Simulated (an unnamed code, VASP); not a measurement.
# TaC: VASP beside the unnamed code, part 2 of 2

One calculation is typed for both programs; each brings its own data sets. How far apart do they land? The cell is taken from a series of runs on this material, whose earlier steps may have relaxed, scaled, displaced or heated it; both programs get it as it stands.

VASP 6.6.1 and the unnamed code.

So far: Starting point; VASP: zone-centre phonons, PBE with D3(BJ); the unnamed code: zone-centre phonons, PBE with D3(BJ); Comparison.

## Step 5: unnamed code: zone-centre phonons, PBE

Level of this step: the unnamed code beside VASP: Kohn-Sham DFT, plane waves, PBE (unnamed code).

Second derivatives magnify differences that forces hide, and they need a tight electronic threshold. The cell compared in this pair holds 22.41 Å³, against 21.95 Å³ for the pair before.

The cell is taken from a series of runs on this material, whose earlier steps may have relaxed, scaled, displaced or heated it; both programs get it as it stands.

Input file input.yaml:

```yaml
crystal:
  lattice:
    - [0.0, 2.237656607, 2.237656607]
    - [2.237656607, 0.0, 2.237656607]
    - [2.237656607, 2.237656607, 0.0]
  atoms:
    - { symbol: Ta, position: [0.0, 0.0, 0.0] }
    - { symbol: C, position: [0.5, 0.5, 0.5] }
kpoints:
  mp_grid: { grid: [16, 16, 16] }
hamiltonian:
  xc: pbe
scf:
  occupations: { method: methfessel_paxton, width: 0.2 }
output:
  eigenvalues: true
phonons:
  method: dfpt
```

Command:

```bash
dft run input.yaml --threads 4 --pin off --max-ram 16384MiB --backend cpu --events-out ev --progress --plain --runs-dir out
```

Numbers of over 12 decimals in the logs are rounded to 6 here.

Log:

```text
[...]
Crystal: 2 atoms, lattice volume = 22.408 Å³
Basis set: ecut = 420 eV, 411 PW (Γ), exchange–correlation on 48×48×48 points (8 copies of the dense FFT grid, shifted against one another)
Bands: 13, of which v1, the nominal top of the filled ones, is band 9 counted from 1 (8 counted from 0)
Symmetry: 48 space group operations
k-points: 349 of 4096 (irreducible under 8 space group operations, time reversal used)
[...]
k-point 2: bands = [... 5 lower, 16.7980, 17.3019, 17.3019, 19.0797, 19.0797, 20.0233, 22.5224, 22.5224, ... 4 higher]
  k-point 348: bands = [... 5 lower, 14.4973, 14.7706, 14.7706, 21.3193, 21.3193, 23.7664, 24.6074, 25.9711, ... 4 higher]
[...]
ASR residual: 1.991e-4 → 0.000e0 eV/Å²; symmetrization residual: 3.211e-7 eV/Å²
  ASR residual per site (eV/Å²): 1.99e-4 1.55e-4
  Γ frequencies (cm⁻¹): 0.00 0.00 0.00 541.51 541.51 541.51
[...]
[key lines of the parts left out:]
SCF converged after 7 iterations
Free energy (F): -10184.389305 eV
Fermi energy:    19.715340 eV
```

The job ended after 8.3 s (4 threads of Arm Neoverse V1, shared host; peak memory 0.6 GiB).

## Step 6: VASP: zone-centre phonons, PBE

The same cell, functional, mesh and smearing now go to VASP, with its own data sets.

Input file INCAR:

```
SYSTEM = TaC
PREC = Accurate
ENCUT = 600
EDIFF = 1E-08
NELM = 120
ISMEAR = 1
SIGMA = 0.2
LREAL = .FALSE.
ALGO = Normal
GGA = PE
NBANDS = 13
LASPH = .TRUE.
LORBIT = 11
LWAVE = .FALSE.
LCHARG = .FALSE.
ISIF = 2
IBRION = 8
GGA_COMPAT = .FALSE.
KPAR = 2
```

Input file POSCAR:

```
TaC
1.0
    0.0000000000      2.2376566070      2.2376566070
    2.2376566070      0.0000000000      2.2376566070
    2.2376566070      2.2376566070      0.0000000000
Ta C
1 1
Direct
    0.0000000000      0.0000000000      0.0000000000
    0.5000000000      0.5000000000      0.5000000000
```

Input file KPOINTS:

```
Automatic mesh
0
Gamma
16 16 16
0 0 0
```

PAW data sets: Ta_pv and C (PBE family, release 64).

Command:

```bash
mpirun -np 2 vasp_std
```

Log:

```text
[... set-up lines as in an earlier step ...]
 entering main loop
       N       E                     dE             d eps       ncg     rms          rms(c)
DAV:   1     0.878620677084E+02    0.87862E+02   -0.86149E+03  3770   0.126E+03
DAV:   2    -0.225448547512E+02   -0.11041E+03   -0.10524E+03  4608   0.317E+02
DAV:   3    -0.256659503708E+02   -0.31211E+01   -0.30872E+01  4558   0.472E+01
DAV:   4    -0.256891203869E+02   -0.23170E-01   -0.23148E-01  4180   0.438E+00
[...]
DAV:  14    -0.222070844585E+02    0.91281E-08   -0.10340E-07  4395   0.227E-03    0.375E-04
DAV:  15    -0.222070844738E+02   -0.15303E-07   -0.33532E-09  2025   0.514E-04    0.160E-04
DAV:  16    -0.222070844767E+02   -0.28997E-08   -0.58050E-10  1935   0.192E-04
   1 F= -.22207084E+02 E0= -.22208140E+02  d E =0.316509E-02
 Linear response reoptimize wavefunctions to high precision
DAV:   1    -0.222070844717E+02    0.49879E-08   -0.20015E-10  2050   0.112E-04
DAV:   2    -0.222070844717E+02    0.18190E-11   -0.31582E-11  1910   0.445E-05
 Linear response DOF=           2
 Linear response progress:
[...]
RMM:  11    -0.169865069283E+00   -0.37210E-06   -0.16638E-07 17956   0.208E-04    0.674E-06
RMM:  12    -0.169864970115E+00    0.99168E-07   -0.90928E-08 17296   0.116E-04    0.376E-06
RMM:  13    -0.169864976342E+00   -0.62274E-08   -0.65896E-08 18062   0.653E-05    0.466E-06
 first order change of Fermi-energy   0.35142E-03
 force on displaced ion       1 direction 1 : -12.162   0.000   0.000
 Linear response progress:
  Degree of freedom:   2/  2
       N       E                     dE             d eps       ncg     rms          rms(c)
RMM:   1    -0.124135946878E+00   -0.12414E+00    0.39063E-02 19912   0.212E+00
RMM:   2    -0.120106586334E+00    0.40294E-02   -0.33733E-03 15609   0.398E-01    0.150E-01
RMM:   3    -0.120513474704E+00   -0.40689E-03   -0.82003E-04 13694   0.180E-01    0.711E-02
RMM:   4    -0.121463292966E+00   -0.94982E-03   -0.44973E-04 14613   0.129E-01    0.179E-02
[...]
RMM:  10    -0.121514713561E+00   -0.66917E-07   -0.28551E-08 18128   0.937E-05    0.981E-06
RMM:  11    -0.121514779345E+00   -0.65784E-07   -0.57319E-09 17644   0.281E-05    0.177E-06
RMM:  12    -0.121514779359E+00   -0.14291E-10    0.97754E-10 16335   0.913E-06    0.854E-07
 first order change of Fermi-energy   0.96172E-04
 force on displaced ion       2 direction 1 : -12.162   0.000   0.000
 Linear response finished
```

From OUTCAR (step 6):

```text
  Total        0.0801729      0.0801729      0.0801729     -0.0000000      0.0000000     -0.0000000
  in kB        5.7322855      5.7322855      5.7322855     -0.0000000      0.0000000     -0.0000000
  external PRESSURE =       5.7322855 kB  Pullay stress =       0.0000000 kB

 POSITION                                       TOTAL-FORCE (eV/Angst)
 -----------------------------------------------------------------------------------
      0.00000      0.00000      0.00000         0.000000      0.000000      0.000000
      2.23766      2.23766      2.23766        -0.000000     -0.000000     -0.000000
 -----------------------------------------------------------------------------------
    total drift:                                0.000000      0.000000      0.000000

[... 1 part as in an earlier step ...]

[... 1 further part left out ...]
```

## Step 7: Side by side

What differs besides the data sets and the points named for the pairs above, as far as they apply: the data sets hold 17 valence electrons in the unnamed code (on its default PAW (the set named soft_2) files) and 15 in VASP. Total energies have different zeros and are not compared.

Compared:

| quantity | unnamed code | VASP | difference |
| --- | --- | --- | --- |
| optical mode 1 to 3 (cm⁻¹) | 541.5 | 541.9 | -0.07 % |

Modes are paired by rising frequency, not by their patterns, so a pair may set unlike modes beside each other; they are those without the splitting of longitudinal modes.

## Step 8: Outcome

```yaml
r_m_s_difference_of_the_optical_zone_centre_modes_each_program_s_sorted_by_frequency_zone_centre_phonons_pbe_with_d3_bj: 0.11 cm⁻¹
r_m_s_difference_of_the_optical_zone_centre_modes_each_program_s_sorted_by_frequency_zone_centre_phonons_pbe: 0.36 cm⁻¹
```

What this shows: The r.m.s. difference of the optical zone-centre modes, each program's sorted by frequency is 0.11 cm⁻¹ (zone-centre phonons, PBE with D3(BJ)). The data sets hold unlike numbers of valence electrons (17 in the unnamed code and 15 in VASP), so part of the differences may come from the potentials. 1 further pair of this series is not shown here. Such differences can come from data sets, numerical settings and the points named under the comparisons, not from the functional's error against experiment.

[Lines on the potential files, build, host, timing and source positions are cut from VASP's logs without a mark.]

[Logs are printed without paths, hosts, clocks, repeated set-up lines and the standing remarks that a program may print on its own settings, such as how far it seeks lower states.]

[Hosts, paths, dates, database ids (printed as entryN), source tags and the programs' standing remarks are cut or masked in the printed files.]

[VASP runs that did not converge can be left out without a line of their own.]
